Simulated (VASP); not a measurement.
# Ac (Fm-3m) in VASP: further runs, part 2 of 2

VASP 6.6.1.

## (4) Single point, LDA (38.95 Å³/atom)

The input, INCAR:

```
SYSTEM = Ac
PREC = Accurate
ENCUT = 500
EDIFF = 1E-6
ISMEAR = -1
SIGMA = 0.05
LREAL = .False.
LASPH = .True.
NELM = 200
ALGO = Normal
ISIF = 2
LWAVE = .False.
LCHARG = .False.
GGA = CA
NBANDS = 12
GGA_COMPAT = .False.
LMAXMIX = 6
```

The input, KPOINTS:

```
Automatic mesh
0
Gamma
  9 9 9
  0 0 0
```

The input, POSCAR:

```
Ac
1.0
    0.0000000000      2.6904447968      2.6904447968
    2.6904447968      0.0000000000      2.6904447968
    2.6904447968      2.6904447968      0.0000000000
Ac
1
Direct
    0.0000000000      0.0000000000      0.0000000000
```

Potentials or basis: VASP PAW LDA potentials, release 64 (Ac).

Command:

```bash
> cat potpaw_LDA.64/Ac/POTCAR > POTCAR
> mpirun -np 1 vasp_std > vasp.out
```

It took 28 s on 1 thread of Intel Xeon 8259CL, shared host; peak memory 0.16 GiB.

It converged, with:

```
Free energy            : -4.6606 eV
Pressure               : 1.3 GPa
Band gap on the k mesh : zero (an odd number of electrons rules out a gap without spin polarisation)
```

Levels at points of the mesh, in eV from the Fermi level:
```
           k point  band 3  band 4  band 5  band 6  band 7  band 8
(0.00, 0.00, 0.00)  -14.20  -14.20   -4.24    1.63    1.63    1.63
```

Caveat: spin-orbit coupling is left out, which moves the levels of the heavy elements.

## (5) Single point, LDA (39.70 Å³/atom)

This run uses another cell than the first one, of 39.70 Å³/atom.

The input, INCAR:

```
SYSTEM = Ac
PREC = Accurate ; ENCUT = 500
EDIFF = 1E-6 ; ISMEAR = -1
SIGMA = 0.05 ; LREAL = .FALSE.
LASPH = .TRUE. ; NELM = 200
ALGO = Normal ; ISIF = 2
LWAVE = .FALSE. ; LCHARG = .FALSE.
NBANDS = 12 ; GGA_COMPAT = .FALSE.
LMAXMIX = 6
```

The input, KPOINTS:

```
Automatic mesh
0
G
  9 9 9
  0 0 0
```

The input, POSCAR:

```
Ac
1.0
    0.0000000000      2.7075818499      2.7075818499
    2.7075818499      0.0000000000      2.7075818499
    2.7075818499      2.7075818499      0.0000000000
Ac
1
Direct
    0.0000000000      0.0000000000      0.0000000000
```

Potentials or basis: VASP PAW LDA potentials, release 64 (Ac).

Command:

```bash
> cat potpaw_LDA.64/Ac/POTCAR > POTCAR
> mpirun -np 1 vasp_std > vasp.out
```

OUTCAR:

```text
SYSTEM = Ac
   PREC = Accurate
   ENCUT = 500
   EDIFF = 1E-6
   ISMEAR = -1
   LREAL = .FALSE.
   LASPH = .TRUE.
   NELM = 200
   ISIF = 2

 ion  position               nearest neighbor table
   1  0.000  0.000  0.000-

  LATTYP: Found a face centered cubic cell.
 ALAT       =     5.4151636998

  Lattice vectors:

 A1 = (   0.0000000000,   2.7075818499,   2.7075818499)
 A2 = (   2.7075818499,   0.0000000000,   2.7075818499)
 A3 = (   2.7075818499,   2.7075818499,   0.0000000000)

[... 537 lines left out ...]

 [... further k-points ...]

------------------------ aborting loop because EDIFF is reached ----------------------------------------

  FORCE on cell =-STRESS in cart. coord.  units (eV):
  Direction    XX          YY          ZZ          XY          YZ          ZX
  --------------------------------------------------------------------------------------
  -------------------------------------------------------------------------------------
  Total        0.1840346      0.1840346      0.1840346     -0.0000000      0.0000000     -0.0000000
  in kB        7.4273727      7.4273727      7.4273727     -0.0000000      0.0000000     -0.0000000
  external PRESSURE =       7.4273727 kB  Pullay stress =       0.0000000 kB

 VOLUME and BASIS-vectors are now :
 -----------------------------------------------------------------------------
  energy-cutoff  :      500.00
  volume of cell :       39.70
      direct lattice vectors                 reciprocal lattice vectors
     0.000000000  2.707581850  2.707581850    -0.184666624  0.184666624  0.184666624
     2.707581850  0.000000000  2.707581850     0.184666624 -0.184666624  0.184666624
     2.707581850  2.707581850  0.000000000     0.184666624  0.184666624 -0.184666624

 POSITION                                       TOTAL-FORCE (eV/Angst)
 -----------------------------------------------------------------------------------
      0.00000      0.00000      0.00000         0.000000      0.000000     -0.000000
 -----------------------------------------------------------------------------------
    total drift:                                0.000000      0.000000      0.000000

  FREE ENERGIE OF THE ION-ELECTRON SYSTEM (eV)
  ---------------------------------------------------
  free  energy   TOTEN  =        -4.6654284588 eV

  energy  without entropy=       -4.6504278906  energy(sigma->0) =       -4.65792817
```

OSZICAR:

```text
N       E                     dE             d eps       ncg     rms          rms(c)
DAV:   1     0.815742847222E+02    0.81574E+02   -0.43056E+03   840   0.765E+02
DAV:   2     0.117671249793E+01   -0.80398E+02   -0.78645E+02   944   0.187E+02
DAV:   3    -0.453943468925E+01   -0.57161E+01   -0.55296E+01  1408   0.541E+01
DAV:   4    -0.470776117453E+01   -0.16833E+00   -0.16796E+00  1248   0.873E+00
DAV:   5    -0.471679115772E+01   -0.90300E-02   -0.90290E-02  1268   0.150E+00    0.794E+00
DAV:   6    -0.468279745309E+01    0.33994E-01   -0.34277E-02  1364   0.103E+00    0.478E+00
DAV:   7    -0.466553430806E+01    0.17263E-01   -0.45366E-02  1324   0.113E+00    0.269E-01
DAV:   8    -0.466540536741E+01    0.12894E-03   -0.27733E-03  1128   0.380E-01    0.275E-02
DAV:   9    -0.466543010513E+01   -0.24738E-04   -0.16335E-04  1364   0.927E-02    0.819E-03
DAV:  10    -0.466542822487E+01    0.18803E-05   -0.20435E-05  1344   0.271E-02    0.585E-03
DAV:  11    -0.466542845882E+01   -0.23395E-06   -0.19468E-06  1080   0.965E-03
   1 F= -.46654285E+01 E0= -.46579282E+01  d E =-.150006E-01
```

It took 28 s on 1 thread of Intel Xeon 8259CL, shared host; peak memory 0.16 GiB.

Results:

- Free energy: -4.6654 eV
- Pressure: 0.7 GPa
- Band gap on the k mesh: zero (an odd number of electrons rules out a gap without spin polarisation)

Levels at points of the mesh, in eV from the Fermi level:
| k point | band 3 | band 4 | band 5 | band 6 | band 7 | band 8 |
| --- | --- | --- | --- | --- | --- | --- |
| (0.00, 0.00, 0.00) | -14.26 | -14.26 | -4.24 | 1.62 | 1.62 | 1.62 |

Caveat: spin-orbit coupling is left out, which moves the levels of the heavy elements.

## (6) Summary

```tsv
level	potentials or basis	cell	gap on the mesh (eV)	pressure (GPa)
PBEsol	VASP PAW PBE potentials, release 64 (Ac)	a = 3.805 Å, angles 60.0°, 1 atom	none	2.6
PBEsol	VASP PAW PBE potentials, release 64 (Ac)	a = 3.829 Å, angles 60.0°, 1 atom	none	2.0
LDA	VASP PAW LDA potentials, release 64 (Ac)	a = 3.805 Å, angles 60.0°, 1 atom	none	1.3
LDA	VASP PAW LDA potentials, release 64 (Ac)	a = 3.829 Å, angles 60.0°, 1 atom	none	0.7
```

Alike in all rows: task single point; no spin polarisation; k mesh 9 × 9 × 9; cutoff (eV) 500; smearing fermi-dirac 0.05 eV.

Caveats: spin-orbit coupling is left out, which moves the levels of the heavy elements; the PAW data sets were made with another functional, which shifts forces and pressure a little (at least some runs).

Total energies depend on the potentials used, so only differences within one code and one set of settings carry meaning.
